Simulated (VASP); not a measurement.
## A slab model of a few sheets of C

How does a few sheets of C behave as a surface?

Method: LDA; plane waves and PAW (C), in VASP 6.6.1.

Most raw output is cut from this account.

## Step 1: The starting structure

The cell holds 4 atoms: 4 C. Its edges and angles: a = 2.460 Å, b = 2.460 Å, c = 18.388 Å, α = 90.0°, β = 90.0°, γ = 120.0°. It derives from C. a few sheets cut from a layered arrangement of the crystal. Vacuum lies along c.

## Step 2: Relaxing the slab

All atoms relax at the fixed cell.

Contents of INCAR:

```
SYSTEM = C
PREC = Normal
ENCUT = 400
EDIFF = 1E-05
NELM = 120
ISMEAR = 0
SIGMA = 0.05
LREAL = .FALSE.
ALGO = Fast
GGA = CA
NBANDS = 14
LORBIT = 11
LWAVE = .FALSE.
LCHARG = .FALSE.
KPAR = 2
IBRION = 2
NSW = 40
ISIF = 2
EDIFFG = -0.03
POTIM = 0.4
MAXMIX = 40
IDIPOL = 3
LDIPOL = .TRUE.
DIPOL = 0.5 0.5 0.5
```

Contents of POSCAR:

```
C
1.0
    2.4600000000      0.0000000000      0.0000000000
   -1.2300000000      2.1304224930      0.0000000000
    0.0000000000      0.0000000000     18.3883333333
C
4
Direct
    0.6666666670      0.3333333330      0.5921326930
    0.0000000000      0.0000000000      0.5911628750
    0.3333333330      0.6666666670      0.4098069430
    0.0000000000      0.0000000000      0.4078673070
```

Contents of KPOINTS:

```
Automatic mesh
0
Gamma
12 12 1
0 0 0
```

Potentials, in the order of the species: C (LDA family, release 64).

Run with:

```
mpirun -np 2 vasp_std
```

Elapsed: 4.4 s, on 2 MPI ranks of AMD EPYC 9R45, shared host; peak memory 0.2 GiB; 7.7 s of CPU time.

The run keeps the 6 symmetry operations of its start, so it cannot find a distortion of lower symmetry.

Step by step:

| step | energy less that of the first step (eV) | largest force (eV/Å) |
| --- | --- | --- |
| 1 | 0.0000 | 0.6526 |
| 2 | -0.0125 | 0.2408 |
| 3 | -0.0143 | 0.0144 |

The atoms that moved most (Å):

| atom | dx | dy | dz | length |
| --- | --- | --- | --- | --- |
| C4 | 0.000 | 0.000 | 0.019 | 0.019 |
| C3 | 0.000 | 0.000 | -0.018 | 0.018 |
| C1 | 0.000 | 0.000 | -0.009 | 0.009 |
| C2 | 0.000 | 0.000 | 0.008 | 0.008 |

The relaxed structure:

```xyz
4
Lattice="2.4600 0.0000 0.0000 -1.2300 2.1304 0.0000 0.0000 0.0000 18.3883" Properties=species:S:1:pos:R:3
C     1.2300    0.7101   10.8795
C     0.0000    0.0000   10.8787
C     0.0000    1.4203    7.5177
C     0.0000    0.0000    7.5185
```

This step gave:

| Item | Value |
| --- | --- |
| electronic cycles | 28 |
| electrons | 16 |
| free energy (TOTEN) | -40.43 eV |
| energy at zero smearing | -40.43 eV |
| Fermi energy | -1.212 eV |
| metallic | yes |
| dipole moment | 0, 0, -1.30e-5 e·Å |

The run ended after 3 ionic steps, 0.014 eV below its first step, once the forces on the free atoms met EDIFFG = -0.03.

## Step 3: Vacuum level and density of states

A static run writes the electrostatic potential without exchange and correlation (LVHAR), which is flat in the vacuum and gives the level to count from. The dipole correction cancels the field that unlike faces would set up across the vacuum.

Contents of INCAR:

```
SYSTEM = C
PREC = Normal
ENCUT = 400
EDIFF = 1E-06
NELM = 120
ISMEAR = 0
SIGMA = 0.05
LREAL = .FALSE.
ALGO = Fast
GGA = CA
NBANDS = 22
LORBIT = 11
LWAVE = .TRUE.
LCHARG = .TRUE.
IDIPOL = 3
LDIPOL = .TRUE.
DIPOL = 0.5 0.5 0.5
LVHAR = .TRUE.
LVACPOTAV = .TRUE.
LELF = .TRUE.
NEDOS = 1500
```

Contents of POSCAR:

```
C
1.0
    2.4600000000      0.0000000000      0.0000000000
   -1.2300000000      2.1304224930      0.0000000000
    0.0000000000      0.0000000000     18.3883333333
C
4
Direct
    0.6666666670      0.3333333330      0.5916530339
    0.0000000000      0.0000000000      0.5916096031
    0.3333333330      0.6666666670      0.4088314388
    0.0000000000      0.0000000000      0.4088757421
```

KPOINTS is that of step 2.

Contents of KPOINTS_OPT:

```
Line mode
14
Line-mode
Reciprocal
  0.00000000   0.00000000   0.00000000 GAMMA
  0.50000000   0.00000000   0.00000000 M

  0.50000000   0.00000000   0.00000000 M
  0.33333333   0.33333333   0.00000000 K

  0.33333333   0.33333333   0.00000000 K
  0.00000000   0.00000000   0.00000000 GAMMA
```

Run with:

```
mpirun -np 2 vasp_std
```

The job ended after 8.8 s (2 MPI ranks; peak memory 0.21 GiB; 17 s of CPU time).

This step gave:

- electronic cycles: 19
- Fermi energy: -1.210 eV
- DOS at the Fermi level: 0.5490 states/eV/cell
- dipole moment: 0, 0, 6.10e-5 e·Å
- vacuum levels: 3.344, 3.342 eV
- work functions of the upper and lower face: 4.554, 4.552 eV

Electronic bands along the path, in eV, zero at the Fermi level; # counts the bands kept:

| point | #3 | #4 | #5 | #6 | #7 | #8 | #9 | #10 |
| --- | --- | --- | --- | --- | --- | --- | --- | --- |
| Γ | -3.02 | -3.02 | -3.01 | -3.01 | 3.48 | 4.05 | 4.73 | 6.26 |
| 0.46 of the way | -6.66 | -5.70 | -4.85 | -4.83 | 5.16 | 5.75 | 6.46 | 7.61 |
| M | -6.42 | -6.40 | -2.57 | -2.20 | 1.48 | 1.86 | 7.43 | 7.64 |
| 0.46 of the way | -8.01 | -7.96 | -2.05 | -1.69 | 1.39 | 1.61 | 9.56 | 9.84 |
| K | -10.63 | -10.62 | -0.34 | 0.00 | 0.00 | 0.36 | 10.30 | 10.30 |
| 0.46 of the way | -6.83 | -6.81 | -5.46 | -4.56 | 5.70 | 5.95 | 6.52 | 7.12 |
| Γ | -3.02 | -3.02 | -3.01 | -3.01 | 3.48 | 4.05 | 4.73 | 6.26 |

The density of states has structure finer than the step of the table below, so its rows give means over 1 eV, whole bins alone (the curve runs from -12.0 to 7.91 eV). Peaks (eV: height): total -8.0: 3.04, -6.6: 3.37, -6.4: 4.92, -5.8: 3.30, -5.1: 4.46, 6.3: 3.66, 7.7: 3.44; C s -11.8: 0.893, -11.3: 0.687, -10.5: 0.623, -9.4: 0.743, -8.4: 0.524, -6.3: 0.416, 7.7: 0.330; C p -8.0: 1.86, -6.9: 1.94, -6.6: 2.31, -6.4: 3.06, -5.9: 2.21, -5.1: 3.26, -3.4: 1.81.

Means over bins of 0.084 eV. Table of density of states by energy, zero at the Fermi level; means over each step; values in states/eV/cell:

| energy (eV) | total | C s | C p |
| --- | --- | --- | --- |
| -11 | 0.597 | 0.177 | 0.250 |
| -10 | 0.752 | 0.165 | 0.375 |
| -9 | 0.584 | 0.129 | 0.300 |
| -8 | 1.24 | 0.158 | 0.709 |
| -7 | 1.47 | 0.0644 | 0.911 |
| -6 | 1.89 | 0.0679 | 1.20 |
| -5 | 1.34 | 0.0378 | 0.855 |
| -4 | 1.05 | 0.00671 | 0.658 |
| -3 | 0.927 | 2.7e-4 | 0.523 |
| -2 | 0.788 | 1.6e-4 | 0.402 |
| -1 | 0.173 | 1.7e-5 | 0.0914 |
| 0 | 0.111 | 0 | 0.0583 |
| 1 | 0.418 | 4.4e-5 | 0.214 |
| 2 | 0.704 | 1.8e-4 | 0.341 |
| 3 | 0.569 | 3.6e-4 | 0.295 |
| 4 | 0.760 | 0.00848 | 0.225 |
| 5 | 0.908 | 0.00908 | 0.190 |
| 6 | 1.28 | 0.0105 | 0.278 |
| 7 | 1.25 | 0.0374 | 0.175 |

Zero at the Fermi level. Planar average of the electrostatic potential against height:

height (Å), planar average of the electrostatic potential (eV) and a bar from the least value:
```
      0.0        4.6 ##############################
      0.5        4.6 ##############################
      1.0        4.6 ##############################
      1.5        4.6 ##############################
      2.0        4.6 ##############################
      2.5        4.6 ##############################
      3.0        4.6 ##############################
      3.5        4.6 ##############################
      4.0        4.6 ##############################
      4.5        4.6 ##############################
      5.0        4.6 ##############################
      5.5        4.5 ##############################
      6.0        4.2 ##############################
      6.5        2.2 ###########################
      7.0       -8.6 ###############
      7.5      -22.0 
      8.0      -10.4 #############
      8.5        2.0 ###########################
      9.0        4.1 #############################
      9.5        3.9 #############################
     10.0        0.9 ##########################
     10.5      -15.5 #######
     11.0      -21.7 
     11.5       -4.3 ####################
     12.0        2.9 ############################
     12.5        4.3 ##############################
     13.0        4.5 ##############################
     13.5        4.6 ##############################
     14.0        4.6 ##############################
     14.5        4.6 ##############################
     15.0        4.6 ##############################
     15.5        4.6 ##############################
     16.0        4.6 ##############################
     16.5        4.6 ##############################
     17.0        4.6 ##############################
     17.5        4.6 ##############################
     18.0        4.6 ##############################
```

Electrostatic potential energy in the ca plane at fractional y = 0.000, with atoms of C within 0.2 Å of it. With pseudopotentials it is smooth inside the atoms' cores, unlike the true potential.

Values in eV, 5 rows by 16 columns, each cell a mean:
```
  3   3   3   3   3   1 -28  -4   0 -30  -2   3   3   3   3   3
  3   3   3   3   3   2  -9   0   2 -10   1   3   3   3   3   3
  3   3   3   3   3   2  -7   0   2  -7   1   3   3   3   3   3
  3   3   3   3   3   2 -16  -1   1 -16   0   3   3   3   3   3
  3   3   3   3   3   1 -30  -6   0 -31  -3   3   3   3   3   3
```
Columns run along c (18.4 Å; values clipped at the 3rd and 97th percentile), rows up along a (2.5 Å). Atoms in or near the plane, at fractional coordinates: C at (0.59, 0.00), C at (0.41, 0.00).

ELF in the ca plane at fractional y = 0.000, with atoms of C within 0.2 Å of it. It is the smooth field of the valence electrons, not physical close to the nuclei.

Values, 5 rows by 16 columns, each cell a mean:
```
0.00 0.00 0.00 0.00 0.01 0.46 0.54 0.43 0.32 0.54 0.45 0.08 0.00 0.00 0.00 0.00
0.00 0.00 0.00 0.00 0.04 0.24 0.71 0.35 0.23 0.71 0.37 0.03 0.00 0.00 0.00 0.00
0.00 0.00 0.00 0.00 0.01 0.18 0.57 0.29 0.19 0.58 0.28 0.06 0.00 0.00 0.00 0.00
0.00 0.00 0.00 0.00 0.01 0.37 0.74 0.39 0.27 0.74 0.39 0.07 0.00 0.00 0.00 0.00
0.00 0.00 0.00 0.00 0.01 0.35 0.34 0.43 0.32 0.33 0.54 0.07 0.00 0.00 0.00 0.00
```
Columns run along c (18.4 Å), rows up along a (2.5 Å). Atoms in or near the plane, at fractional coordinates: C at (0.59, 0.00), C at (0.41, 0.00).

Valence density in the ca plane at fractional y = 0.000, with atoms of C within 0.2 Å of it. It is the smooth field of the valence electrons, not physical close to the nuclei.

Ten even steps from '0' (0.0 e/Å³) to '9' (1.7 e/Å³), each cell a mean:
```
00000000000000003895100038961000000000000000
00000000000000002784100026841000000000000000
00000000000000002453100014531000000000000000
00000000000000001342000013420000000000000000
00000000000000001452100014531000000000000000
00000000000000002674100025741000000000000000
00000000000000003895100038951000000000000000
00000000000000003896100038961000000000000000
```
Columns run along c (18.4 Å), rows up along a (2.5 Å). Atoms in or near the plane, at fractional coordinates: C at (0.59, 0.00), C at (0.41, 0.00).

The vacuum level lies 4.55 eV above the Fermi level at the upper face; both faces agree, as the slab has next to no dipole.

The program found no field-free point at its default tolerance, but its printed level agrees with the flat part of the planar average.

On this mesh the fine structure of the density of states is sampling noise, and high empty states may be cut by the number of bands.

## Step 4: Tunnelling image, filled states within 1 eV

A partial density over this window, at constant height above the top atom, is the Tersoff-Hamann picture of a tunnelling image.

Contents of INCAR:

```
SYSTEM = C
PREC = Normal
ENCUT = 400
EDIFF = 1E-05
NELM = 120
ISMEAR = 0
SIGMA = 0.05
LREAL = .FALSE.
ALGO = Fast
GGA = CA
NBANDS = 22
LWAVE = .FALSE.
LCHARG = .FALSE.
ISTART = 1
LPARD = .TRUE.
NBMOD = -3
EINT = -1 0
LSEPB = .FALSE.
LSEPK = .FALSE.
```

POSCAR is that of step 3.

KPOINTS is that of step 3.

The run starts from files that an earlier step left in the folder.

Run with:

```
mpirun -np 2 vasp_std
```

Elapsed: 0.8 s, on 2 MPI ranks; 0.7 s of CPU time.

Local density of states in the window along a and b. Constant height, 2.5 Å above the top atom.

Ten even steps from '_' (0.00 × 1e-6 e/Å³) to '@' (7.25 × 1e-6 e/Å³):
```
==++**########**++++++++==++++++**########**++==
++**########**++==----------==++****####****++++
**######****==--::::....::::--==++**######******
######****==--::..______..::--==**##############
%%##**++==--..____________..--==**####%%%%%%%%%%
####**==--..______________..--==**####%%@@@@@@%%
##**++--::________________::--++**##%%@@@@@@@@%%
**++==::..______________..::==++**%%%%@@@@@@%%##
**++--::________________::--++**##%%@@@@@@@@%%##
**++--..______________..--++**##%%@@@@@@@@@@%%##
**==--..____________..--++**##%%@@@@@@@@@@@@%%##
**++--::..______..::--==**##%%%%@@@@@@@@@@@@%%##
**++--::::....::::--++**##%%%%@@@@@@@@@@@@%%%%##
**++==----------==++**##%%%%@@%%%%%%%%%%@@%%%%##
**++++========++++**##%%@@@@%%%%%%%%%%%%@@@@%%##
**********++******##%%@@@@@@%%%%##%%%%@@@@@@%%##
######******######%%@@@@@@%%%%%%%%%%@@@@@@@@%%%%
############%%%%%%@@@@@@@@@@%%%%%%@@@@@@@@@@@@%%
%%########%%%%@@@@@@@@@@@@@@%%%%@@@@@@@@@@@@@@%%
##########%%%%@@@@@@@@@@@@@@@@@@@@@@@@@@@@@@%%%%
********##%%@@@@@@@@@@@@@@%%%%@@@@@@@@@@@@@@%%##
++==++**##%%%%@@%%%%%%%%%%%%%%%%%%%%%%@@@@%%##**
====++**##%%%%%%%%##################%%%%%%##**++
--==++**##%%####******************##%%%%##**++==
```
Columns: along a (fractional) from 0 to 0.958; rows upwards: along b (fractional) from 0 to 0.958.

Partial charge density in the ca plane at fractional y = 0.000, with atoms of C within 0.2 Å of it. It is the smooth field of the valence electrons, not physical close to the nuclei.

Values in units of 1e-3 Å⁻³, 5 rows by 16 columns, each cell a mean:
```
0.0 0.0 0.0 0.0 0.0 1.2 5.1 2.9 1.9 5.3 2.2 0.0 0.0 0.0 0.0 0.0
0.0 0.0 0.0 0.0 0.0 0.6 1.0 1.2 0.9 1.0 0.9 0.0 0.0 0.0 0.0 0.0
0.0 0.0 0.0 0.0 0.0 0.5 0.8 0.9 0.7 0.8 0.7 0.0 0.0 0.0 0.0 0.0
0.0 0.0 0.0 0.0 0.0 0.8 1.7 1.6 1.2 1.8 1.2 0.0 0.0 0.0 0.0 0.0
0.0 0.0 0.0 0.0 0.0 1.4 8.4 3.9 2.3 8.7 2.8 0.0 0.0 0.0 0.0 0.0
```
Columns run along c (18.4 Å), rows up along a (2.5 Å). Atoms in or near the plane, at fractional coordinates: C at (0.59, 0.00), C at (0.41, 0.00).

## Step 5: Tunnelling image, empty states within 1 eV

INCAR: that of step 4 with these lines changed.

```diff
@@ -16,3 +16,3 @@
 NBMOD = -3
-EINT = -1 0
+EINT = 0 1
 LSEPB = .FALSE.
```

POSCAR is that of step 4.

KPOINTS is that of step 4.

The WAVECAR or CHGCAR of an earlier step is read.

Run with:

```
mpirun -np 2 vasp_std
```

Run time: 0.8 s. Hardware: 2 MPI ranks.

Local density of states in the window along a and b. Constant height, 2.5 Å above the top atom.

Ten even steps from '_' (0.00 × 1e-6 e/Å³) to '@' (7.93 × 1e-6 e/Å³):
```
****##%%%%%%####**++++++++++++****##%%%%%%##****
####%%%%%%##**++====------====++**##%%%%%%######
##%%%%%%##**++==--::::::::--==++**##%%%%%%%%####
%%%%%%##**++--::....____..::--++**##%%%%%%%%%%%%
@@%%##**++--::____________::--++**##%%%%@@@@@@@@
%%##**++--::______________::--++**##%%@@@@@@@@@@
%%**++==::________________::==++**%%%%@@@@@@@@%%
##**==--..______________..--==**##%%@@@@@@@@@@%%
**++==::________________::==++**%%%%@@@@@@@@%%%%
**++--::______________::--++**##%%@@@@@@@@@@%%##
**++--::..__________::--++**##%%%%@@@@@@@@%%%%##
**++--::..______..::--++**##%%%%%%@@@@@@%%%%%%##
**++==--::::::::--==++**##%%%%%%%%%%%%%%%%%%%%##
**++====------====++**##%%%%%%%%%%%%%%%%%%%%%%##
****++++++++++++****##%%%%%%%%%%%%%%%%%%%%%%%%##
##************######%%%%%%%%%%%%##%%%%%%%%%%%%##
%%############%%%%%%@@@@%%%%%%%%%%%%%%@@@@@@%%%%
%%%%%%%%%%%%%%@@@@@@@@@@%%%%%%%%%%%%@@@@@@@@@@@@
%%%%%%%%%%@@@@@@@@@@@@@@@@%%%%%%%%@@@@@@@@@@@@@@
%%%%%%%%%%@@@@@@@@@@@@@@%%%%%%%%%%@@@@@@@@@@@@@@
%%######%%@@@@@@@@@@@@%%%%%%%%%%%%@@@@@@@@@@@@%%
##**####%%@@@@@@@@%%%%%%%%%%%%%%%%%%@@@@@@@@%%##
******##%%@@@@@@%%################%%%%@@@@%%##**
****##%%%%%%%%%%##**************##%%%%@@%%####**
```
Columns: along a (fractional) from 0 to 0.958; rows upwards: along b (fractional) from 0 to 0.958.

Partial charge density in the ca plane at fractional y = 0.000, with atoms of C within 0.2 Å of it. It is the smooth field of the valence electrons, not physical close to the nuclei.

Ten steps, logarithmic in the rise over the least value, from '0' (0.00 × 1e-2 Å⁻³) to '9' (1.33 × 1e-2 Å⁻³), each cell a mean:
```
00000000000001258889621479796410000000000000
00000000000000246657521466475310000000000000
00000000000000235435421354254310000000000000
00000000000000135425422354254210000000000000
00000000000000135425422354254210000000000000
00000000000000246546521365365310000000000000
00000000000001257878621478686410000000000000
00000000000001358999631589997410000000000000
```
Columns run along c (18.4 Å), rows up along a (2.5 Å). Atoms in or near the plane, at fractional coordinates: C at (0.59, 0.00), C at (0.41, 0.00).

## Step 6: Derived quantities

This step: slab, LDA; plane waves and PAW (VASP 6.6.1).

Derived from the runs above.

## Step 7: Slab, bad settings

This step: LDA; plane waves and PAW (C) (VASP 6.6.1).

As a lesson, the run is repeated with a fault in its input.

Contents of INCAR:

```
SYSTEM = C
PREC = Normal
ENCUT = 400
EDIFF = 1E-06
NELM = 64
ISMEAR = 0
SIGMA = 0.05
LREAL = .FALSE.
ALGO = Fast
GGA = CA
NBANDS = 14
LORBIT = 11
LWAVE = .FALSE.
LCHARG = .FALSE.
KPAR = 2
IDIPOL = 3
LDIPOL = .TRUE.
DIPOL = 0.5 0.5 0.5
LVHAR = .TRUE.
LVACPOTAV = .TRUE.
```

POSCAR is that of step 5.

Contents of KPOINTS:

```
Automatic mesh
0
Gamma
1 1 1
0 0 0
```

Run with:

```
mpirun -np 2 vasp_gam
```

Elapsed: 1.2 s, on 2 MPI ranks; peak memory 0.16 GiB.

The fault in the input: one k point for a small cell. The run ended without an error; the comparison shows what it cost.

Against the run that it repeats, NBANDS also differs.

The two runs compared:

| quantity | this run | the run it repeats | difference |
| --- | --- | --- | --- |
| energy at zero smearing (eV) | -26.943 | -40.428 | 13.5 |
| free energy (TOTEN) (eV) | -26.943 | -40.428 | 13.5 |
| Fermi energy (eV) | -3.4197 | -1.2103 | -2.21 |
| electronic cycles | 20 | 19 | 1 |

One result that differs is the free energy (TOTEN), -26.9 eV against -40.4 eV.

The energy is off by more than 1 eV an atom and means nothing for this system.

## Step 8: Results

```
work function of the clean slab : 4.55 eV
```

In words: The work function is 4.55 eV at both faces. The atom that ends on top (C) moved inwards by 0.01 Å, counted from the mean of all atoms. The cell in the plane was kept as given and was not relaxed here.

[Lines on the potential files, build, host, timing and source positions are cut from VASP's logs without a mark.]

[Logs are printed without paths, hosts, clocks, repeated set-up lines and the standing remarks that a program may print on its own settings, such as how far it seeks lower states.]

[Hosts, paths, dates, database ids (printed as entryN), source tags and the programs' standing remarks are cut or masked in the printed files.]

[Runs that stopped without an error message from VASP are left out.]

[In band tables of VASP the shares of atoms and orbitals are scaled to a sum of 1 inside the atoms' spheres.]
